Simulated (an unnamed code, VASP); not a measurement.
**RbCl in two plane-wave programs**

Wanted: the spread between two codes on one cell, functional and k mesh. The cell is taken from a series of VASP runs on this material, whose earlier steps may have relaxed, scaled or displaced it; both programs get it as it stands.

Calculated with the unnamed code; plane waves, with VASP 6.6.1 beside it; band structure at HSE06.

### Step 1. The structure

It takes space group Fm-3m (No. 225, cubic). The conventional cell has a = 6.579 Å, b = 6.579 Å, c = 6.579 Å, α = 90.00°, β = 90.00°, γ = 90.00°. Nearest to Rb lie 6 Cl at 3.29 Å. Nearest to Cl lie 6 Rb at 3.29 Å. Farther neighbours and most contacts between anions are not listed.

### Step 2. The unnamed code: band structure, HSE06

The unnamed code runs on its default PAW (the set named soft_2) files.

Levels along a path test the potential and the projectors away from the mesh points.

input.yaml

```yaml
crystal:
  lattice:
    - [0.0, 3.2895, 3.2895]
    - [3.2895, 0.0, 3.2895]
    - [3.2895, 3.2895, 0.0]
  atoms:
    - { symbol: Rb, position: [0.0, 0.0, 0.0] }
    - { symbol: Cl, position: [0.5, 0.5, 0.5] }
hamiltonian:
  xc: { exchange: pbe, correlation: pbe, exx: { coeff: 0.25, omega: 0.2 } }
  pseudopotentials: { kind: paw }
kpoints:
  mp_grid: { grid: [4, 4, 4] }
  band_path:
    path:
      - [0.0, 0.0, 0.0]
      - [0.5, 0.0, 0.5]
      - [0.5, 0.22222, 0.72222]
      - [0.40278, 0.34722, 0.75]
      - [0.125, 0.125, 0.25]
      - [0.27778, 0.27778, 0.27778]
      - [0.55556, 0.38889, 0.55556]
      - [0.58333, 0.25, 0.66667]
      - [0.5, 0.30556, 0.69444]
      - [0.48611, 0.48611, 0.52778]
      - [0.625, 0.25, 0.625]
      - [0.5, 0.0, 0.5]
    npoints: 1
scf:
  occupations: { method: gaussian, width: 0.03 }
  n_extra_bands: 7
output:
  forces: true
  stress: true
  eigenvalues: true
```

On the command line:

```bash
> dft run input.yaml --threads 4 --pin off --max-ram 9216MiB --backend cpu --events-out ev --progress --plain --runs-dir out
```

Numbers of over 12 decimals in the logs are rounded to 6 here.

What it wrote:

```text
Warning: output.stress: scf.convergence.dr2_threshold = 1e-7 eV (the SCF's general default) is looser than the 2e-10 eV advised for a printed stress (1e-10 eV for each atom of the cell: 2). What an SCF threshold leaves in a stress goes as its square root, and in the free energy as the threshold itself, and one threshold admits the most on a small cell: [figures from the program's tests cut] Set scf.convergence.dr2_threshold to 2e-10 eV or tighter. The threshold is an SCF's pass mark: one that does not reach it within its budget of iterations ends unconverged, or closes short of it on a stop that the run arms, and scf.convergence.dr2_threshold's page says what that costs each kind of run
Warning: output.stress: scf.exx.energy_threshold = 1e-6 eV is looser than the 2e-8 eV advised for a stress under a hybrid functional (1e-8 eV for each atom of the cell: 2). Every SCF of the exchange loop can meet its threshold on dr2 while the loop round them stops early: no threshold on dr2 bounds what that leaves in the stress. Set scf.exx.energy_threshold to 2e-8 eV or tighter. The threshold is the loop's pass mark: a loop that does not reach it within its budget of cycles ends unconverged, and scf.exx.energy_threshold's page has the law
scf.n_extra_bands = 7 over 8 filled bands (N_el = 16.0): the run solves 15 bands
Engine: dft, aarch64-unknown-linux-gnu
Pseudopotentials: kind: paw
Pseudopotential: Rb, paw, valence charge 9, recommended cutoff 420 eV (normal), Rb.paw
Pseudopotential: Cl, paw, valence charge 7, recommended cutoff 420 eV (normal), Cl.paw
Functional definition: unnamed
  parameter a_1 = 0.25
  parameter omega_1 = 0.2/angstrom
  exchange = pbe_x + (-a_1)*pbe_x_sr(omega_1) + a_1*exact_x_sr(omega_1)
  correlation = pbe_c
Crystal: 2 atoms, lattice volume = 71.190 Å³
Basis set: ecut = 420 eV, 1411 PW (Γ), exchange–correlation on 64×64×64 points (8 copies of the dense FFT grid, shifted against one another)
Bands: 15, of which v1, the nominal top of the filled ones, is band 8 counted from 1 (7 counted from 0)
Symmetry: 48 space group operations
Space group: Fm-3m (ITA 225), of the structure as read, at distance tolerance 4.1e-5 Å
k-points: 8 of 64
Non-local potential: Rb, projectors of the file, l = 0: 3, l = 1: 2, l = 2: 2
Non-local potential: Cl, projectors of the file, l = 0: 2, l = 1: 2, l = 2: 2
PAW form: soft (Blöchl's): semilocal exchange-correlation on the pseudo side does not see the compensation charge
PAW frozen core: Rb, regenerated for the run's functional, and the local potential with it (the file was generated under x = pbe(κ = 0.804, μ = 0.219515), c = pbe(β = 0.066725))
PAW frozen core: Cl, regenerated for the run's functional, and the local potential with it (the file was generated under x = pbe(κ = 0.804, μ = 0.219515), c = pbe(β = 0.066725))
PAW one-centre angular grid: Rb, 110 points (default); XC on 64 Gauss nodes
PAW one-centre angular grid: Cl, 110 points (default); XC on 64 Gauss nodes
Initial density: superposition of atomic densities (neutral atoms: chi_scale 0, normalization atom), corrected by the library's trained network
Initial wavefunctions: pseudopotential atomic-orbital guess
Functional: x = pbe(κ = 0.804, μ = 0.219515), c = pbe(β = 0.066725), warm-up for x = pbe(κ = 0.804, μ = 0.219515) + 0.25 (exact − pbe) at short range (hse, ω = 0.2 Å⁻¹), c = pbe(β = 0.066725)
SCF iter   1: F=—  HF=-4350.753814 eV  |F-HF|=—  |Δ(HF+E_count)|=         —  Δρ=1.01e-3  dr2=7.98e-4  ethr=1.77e-3  ⟨swp⟩=2.0  Hψ=907  notcnv=0
preconditioner: auto → none  [insulator: Δε(μ)=4.994 eV  Ē_g=14.926 eV  σ=0.030 eV  W_gap=1.00  n_scr=14 (ndim 8)  ℏωp=16.5 eV  f_vac=0.104  D(μ)=0.00/eV (n_scr^D=0)]
iter 2 solved again at ethr=2.07e-7 eV; its pass at ethr=4.99e-6 eV (dr2=3.31e-5 eV) is discarded
SCF iter   2: F=-4350.753548 eV  HF=-4350.753556 eV  |F-HF|=8.75e-6  |Δ(HF+E_count)|=   2.58e-4  Δρ=2.31e-4  dr2=3.08e-5  ethr=2.07e-7  ⟨swp⟩=2.6  Hψ=458  notcnv=0  defer=1
SCF 1 stopped early in 2 iterations: F = -4350.753548 eV  dr2 = 3.08e-5
  greatest PAW one-centre occupation: 0.973 electrons in one spin orbital (limit 2), on the Rb atom at site 0 (counted from 0), in its partial waves of l = 0
Initial density: handed on by an earlier stage of this run
Initial wavefunctions: those handed on with the density
Functional: x = pbe(κ = 0.804, μ = 0.219515) + 0.25 (exact − pbe) at short range (hse, ω = 0.2 Å⁻¹), c = pbe(β = 0.066725)
Exchange kernel: α = 0.2500, screened, ω = 0.2000 Å⁻¹, Wigner–Seitz truncation, v(0) = 1121.9529 eV·Å³, q-mesh 4×4×4, nearest image of the exchange supercell L = 18.61 Å, pair-density grid 18×18×18, without the augmentation charges, whose exchange is taken in its separable form by FFT convolution over the k-point mesh (sized by the pseudopotential files, 27×27×27 at the most), smooth part of the exact exchange by density-matrix convolution
Frozen-core exchange: fock
SCF iter   1: F=—  HF=-4354.024044 eV  |F-HF|=—  |Δ(HF+E_count)|=         —  Δρ=2.21e-3  dr2=3.13e-3  ethr=1.92e-6  ⟨swp⟩=8.6  Hψ=614  notcnv=0
preconditioner: auto → none  [insulator: Δε(μ)=6.333 eV  Ē_g=16.820 eV  σ=0.030 eV  W_gap=1.00  n_scr=14 (ndim 8)  ℏωp=16.5 eV  f_vac=0.104  D(μ)=0.00/eV (n_scr^D=0)]
SCF iter   2: F=—  HF=-4354.023199 eV  |F-HF|=—  |Δ(HF+E_count)|=   8.44e-4  Δρ=1.07e-3  dr2=5.97e-4  ethr=1.92e-6  ⟨swp⟩=3.0  Hψ=236  notcnv=0
SCF iter   3: F=—  HF=-4354.024544 eV  |F-HF|=—  |Δ(HF+E_count)|=   1.34e-3  Δρ=3.36e-4  dr2=1.17e-4  ethr=1.92e-6  ⟨swp⟩=3.2  Hψ=256  notcnv=0  defer=1
SCF iter   4: F=-4354.024514 eV  HF=-4354.024513 eV  |F-HF|=1.39e-7  |Δ(HF+E_count)|=   3.01e-5  Δρ=3.21e-5  dr2=1.39e-6  ethr=6.88e-7  ⟨swp⟩=3.0  Hψ=214  notcnv=0
SCF 2 stopped early in 4 iterations: F = -4354.024514 eV  dr2 = 1.39e-6
hybrid outer 1: dexx = +1.544e-3 eV, tail = 4.70e-6 eV
Exchange kernel: α = 0.2500, screened, ω = 0.2000 Å⁻¹, Wigner–Seitz truncation, v(0) = 1121.9529 eV·Å³, q-mesh 4×4×4, nearest image of the exchange supercell L = 18.61 Å, pair-density grid 18×18×18, without the augmentation charges, whose exchange is taken in its separable form by FFT convolution over the k-point mesh (sized by the pseudopotential files, 27×27×27 at the most), smooth part of the exact exchange by density-matrix convolution
Frozen-core exchange: fock
SCF iter   1: F=—  HF=-4354.024516 eV  |F-HF|=—  |Δ(HF+E_count)|=         —  Δρ=2.02e-5  dr2=4.89e-7  ethr=1.47e-7  ⟨swp⟩=5.4  Hψ=374  notcnv=0
preconditioner: auto → none  [insulator: Δε(μ)=6.324 eV  Ē_g=16.818 eV  σ=0.030 eV  W_gap=1.00  n_scr=14 (ndim 8)  ℏωp=16.5 eV  f_vac=0.106  D(μ)=0.00/eV (n_scr^D=0)]
SCF iter   2: F=—  HF=-4354.024516 eV  |F-HF|=—  |Δ(HF+E_count)|=   9.17e-8  Δρ=4.11e-6  dr2=1.29e-8  ethr=2.84e-9  ⟨swp⟩=3.0  Hψ=210  notcnv=0
SCF iter   3: F=-4354.024516 eV  HF=-4354.024516 eV  |F-HF|=4.44e-10  |Δ(HF+E_count)|=   2.42e-9  Δρ=1.34e-6  dr2=6.61e-9  ethr=4.24e-11  ⟨swp⟩=3.0  Hψ=259  notcnv=0
SCF 3 converged in 3 iterations: F = -4354.024516 eV  dr2 = 6.61e-9
  Residual-converged pass: ⟨swp⟩=3.0  Hψ=200  notcnv=0  max |occ|·‖R‖ = 2.1e-6 eV (tolerance 2.4e-6 eV)  dr2=6.61e-9  dr2_onsite=1.11e-10  max |Δocc| = 0.0e0
hybrid outer 2: dexx = +5.918e-8 eV, tail = 1.39e-8 eV, Δε = 1.08e-3 eV (about 7.73e-5 eV left of the loop's levels)
NSCF: frozen V_eff on 12 k-points
hybrid SCF converged: 2 outer / 7 inner (+2 warm-up), last move |dexx| = 5.92e-8 eV, tail = 1.39e-8 eV
Stability not checked: this state was not tested for a lower state beside it, because the functional holds exact exchange (a hybrid, or Hartree-Fock), whose exchange loop this test does not read (fock_operator; see scf.lower_state_search)
Free energy (F): -4354.024516 eV
Frozen-core exchange: fock
Harris-Foulkes:  -4354.024516 eV  (|F-HF|=4.44e-10)
Internal energy: -4354.024516 eV  (E = F + TS)
E sigma→0 (E₀):  -4354.024516 eV
Fermi energy:    3.173076 eV
--- Per-component energies (eV) ---
  E_band       = -129.697358
  E_kinetic    = 355.163283
  E_local      = -808.264432  (includes V_loc(G=0)·N_el)
  E_nonlocal   = 200.852925
  E_hartree    = 220.734558
  E_xc         = -191.662621
  E_vxc        = -207.684594  (∫ρ·V_xc dr)
  E_exx        = -35.639312  (= α·E_x^exact, valence–valence)
  E_paw        = -3292.189255  (= ΣΔE_a)
  E_vpaw       = -39.955868  (= ΣTr[D̂ρ^β])
  E_aug_tail   = 0.000089  (compensation charges beyond the density's cutoff)
  E_ewald      = -802.539380
  E_core_change = -0.480372  (= ΣΔE_core)
  E_smearing   = -0.000000  (= −TS)
  E_closure    = -0.000000  (closes the sum)
  Σ components = -4354.024516   (vs F -4354.024516, Δ=0.00e0)
--- Forces (eV/Å), atoms counted from 1 ---
  atom   1  Rb    -0.00000000     0.00000000     0.00000000
  atom   2  Cl     0.00000000    -0.00000000    -0.00000000
  max |Σ_I F_I| component: 9.27e-30 eV/Å
--- Stress (GPa, compression-positive) ---
        0.600590       0.000000      -0.000000
        0.000000       0.600590       0.000000
       -0.000000      -0.000000       0.600590
  P = ⅓ Tr σ = 0.6006 GPa (6.006 kbar)
--- Band table (eV; the first three rows and the last of 8) ---
  k-point 0: bands = [... 4 lower, -8.3642, 0.0112, 0.0112, 0.0112, 6.3348, 9.4398, 9.4398, 9.4398, ... 3 higher]
  k-point 1: bands = [... 4 lower, -8.3471, -0.4729, -0.1700, -0.1700, 7.6199, 9.1635, 10.2328, 10.2328, ... 3 higher]
  k-point 2: bands = [... 4 lower, -8.3305, -0.8749, -0.3402, -0.3402, 9.0797, 9.4096, 11.7599, 11.7599, ... 3 higher]
  k-point 7: bands = [... 4 lower, -8.3470, -0.4478, -0.2348, -0.2348, 9.0499, 9.0499, 10.8739, 10.9454, ... 3 higher]
```

Run time: 29 s. Hardware: 4 threads of Arm Neoverse N1, shared host; peak memory 0.68 GiB; 1.7 min of CPU time.

### Step 3. VASP: band structure, HSE06

The same cell, functional, mesh and smearing now go to VASP, with its own data sets and cutoff.

Lines of VASP's logs that name or quote its potential files are left out.

The run reads the wave functions of an earlier VASP run, which isn't shown here.

INCAR

```
SYSTEM = RbCl
PREC = Accurate
ENCUT = 350
EDIFF = 1E-06
NELM = 100
ISMEAR = 0
SIGMA = 0.03
LREAL = .FALSE.
ALGO = Normal
LHFCALC = .TRUE.
AEXX = 0.25
GGA = PE
HFSCREEN = 0.2
LASPH = .TRUE.
NBANDS = 14
PRECFOCK = Fast
LORBIT = 11
LWAVE = .FALSE.
LCHARG = .FALSE.
KPAR = 4
```

POSCAR

```
RbCl
1.0
    0.0000000000      3.2895000000      3.2895000000
    3.2895000000      0.0000000000      3.2895000000
    3.2895000000      3.2895000000      0.0000000000
Rb Cl
1 1
Direct
    0.0000000000      0.0000000000      0.0000000000
    0.5000000000      0.5000000000      0.5000000000
```

KPOINTS

```
Automatic mesh
0
Gamma
4 4 4
0 0 0
```

KPOINTS_OPT

```
Line mode
10
Line-mode
Reciprocal
  0.00000000   0.00000000   0.00000000 GAMMA
  0.50000000   0.00000000   0.50000000 X

  0.50000000   0.00000000   0.50000000 X
  0.50000000   0.25000000   0.75000000 W

  0.50000000   0.25000000   0.75000000 W
  0.37500000   0.37500000   0.75000000 K

  0.37500000   0.37500000   0.75000000 K
  0.00000000   0.00000000   0.00000000 GAMMA

  0.00000000   0.00000000   0.00000000 GAMMA
  0.50000000   0.50000000   0.50000000 L

  0.50000000   0.50000000   0.50000000 L
  0.62500000   0.25000000   0.62500000 U

  0.62500000   0.25000000   0.62500000 U
  0.50000000   0.25000000   0.75000000 W

  0.50000000   0.25000000   0.75000000 W
  0.50000000   0.50000000   0.50000000 L

  0.50000000   0.50000000   0.50000000 L
  0.37500000   0.37500000   0.75000000 K

  0.62500000   0.25000000   0.62500000 U
  0.50000000   0.00000000   0.50000000 X
```

PAW data sets: Rb_sv and Cl (PBE family, release 64).

On the command line:

```bash
> mpirun -np 4 vasp_std
```

What it wrote:

```text
[banner, memory and clock lines left out]
running    4 mpi-ranks, on    1 nodes
 distrk:  each k-point on    1 cores,    4 groups
 distr:  one band on    1 cores,    1 groups

 POSCAR found type information on POSCAR RbCl
 POSCAR found :  2 types and       2 ions
 LDA part: xc-table for (Slater+PW92), standard interpolation
 found WAVECAR, reading the header
 POSCAR, INCAR and KPOINTS ok, starting setup
 FFT: planning ... GRIDC
 FFT: planning ... GRID_SOFT
 FFT: planning ... GRID
 reading WAVECAR
 the WAVECAR file was read successfully
 initial charge from wavefunction
 entering main loop
       N       E                     dE             d eps       ncg     rms          rms(c)
DAV:   1    -0.776040677877E+01   -0.77604E+01   -0.46230E-01   236   0.549E+00    0.145E+00
DAV:   2    -0.775977071141E+01    0.63607E-03   -0.12730E-02   266   0.793E-01    0.103E+00
DAV:   3    -0.775589449037E+01    0.38762E-02   -0.48066E-03   260   0.393E-01    0.668E-01
DAV:   4    -0.775542914171E+01    0.46535E-03   -0.13126E-03   254   0.209E-01    0.430E-01
DAV:   5    -0.775533852480E+01    0.90617E-04   -0.17287E-04   338   0.864E-02    0.256E-01
DAV:   6    -0.775530928053E+01    0.29244E-04   -0.35107E-05   250   0.502E-02    0.145E-01
DAV:   7    -0.775530660431E+01    0.26762E-05   -0.14758E-05   258   0.325E-02    0.808E-02
DAV:   8    -0.775530934050E+01   -0.27362E-05   -0.54119E-06   236   0.201E-02    0.454E-02
DAV:   9    -0.775531208301E+01   -0.27425E-05   -0.24021E-06   230   0.133E-02    0.258E-02
DAV:  10    -0.775531398835E+01   -0.19053E-05   -0.11066E-06   196   0.865E-03    0.150E-02
DAV:  11    -0.775531510372E+01   -0.11154E-05   -0.56310E-07   166   0.625E-03    0.884E-03
DAV:  12    -0.775531570107E+01   -0.59735E-06   -0.27953E-07   172   0.437E-03
   1 F= -.77553157E+01 E0= -.77553157E+01  d E =-.577890E-19
 Start KPOINTS_OPT (optional k-point list driver)
k-point batch [1-8\100]
       N       E                     dE             ncg
DAV:   1    -0.692709051763E+03   -0.17664E+04      224
DAV:   2    -0.133307444065E+04   -0.64037E+03      312
DAV:   3    -0.139438290668E+04   -0.61308E+02      278
DAV:   4    -0.139627966224E+04   -0.18968E+01      330
DAV:   5    -0.139630659331E+04   -0.26931E-01      260
DAV:   6    -0.139630702650E+04   -0.43318E-03      342
DAV:   7    -0.139630703345E+04   -0.69578E-05      250
DAV:   8    -0.139630703351E+04   -0.56744E-07      160
[...]
k-point batch [97-100\100]
       N       E                     dE             ncg
DAV:   1     0.136050712141E+04   -0.20596E+04      112
DAV:   2     0.107216752330E+04   -0.28834E+03      158
DAV:   3     0.104545711095E+04   -0.26710E+02      148
DAV:   4     0.104481841834E+04   -0.63869E+00      180
DAV:   5     0.104481104563E+04   -0.73727E-02      160
DAV:   6     0.104481097696E+04   -0.68664E-04      168
DAV:   7     0.104481097614E+04   -0.82788E-06       98
```

(Continued in part 2 of 2.)

[Lines on the potential files, build, host, timing and source positions are cut from VASP's logs without a mark.]

[Logs are printed without paths, hosts, clocks, repeated set-up lines and the standing remarks that a program may print on its own settings, such as how far it seeks lower states.]

[Hosts, paths, dates, database ids (printed as entryN), source tags and the programs' standing remarks are cut or masked in the printed files.]
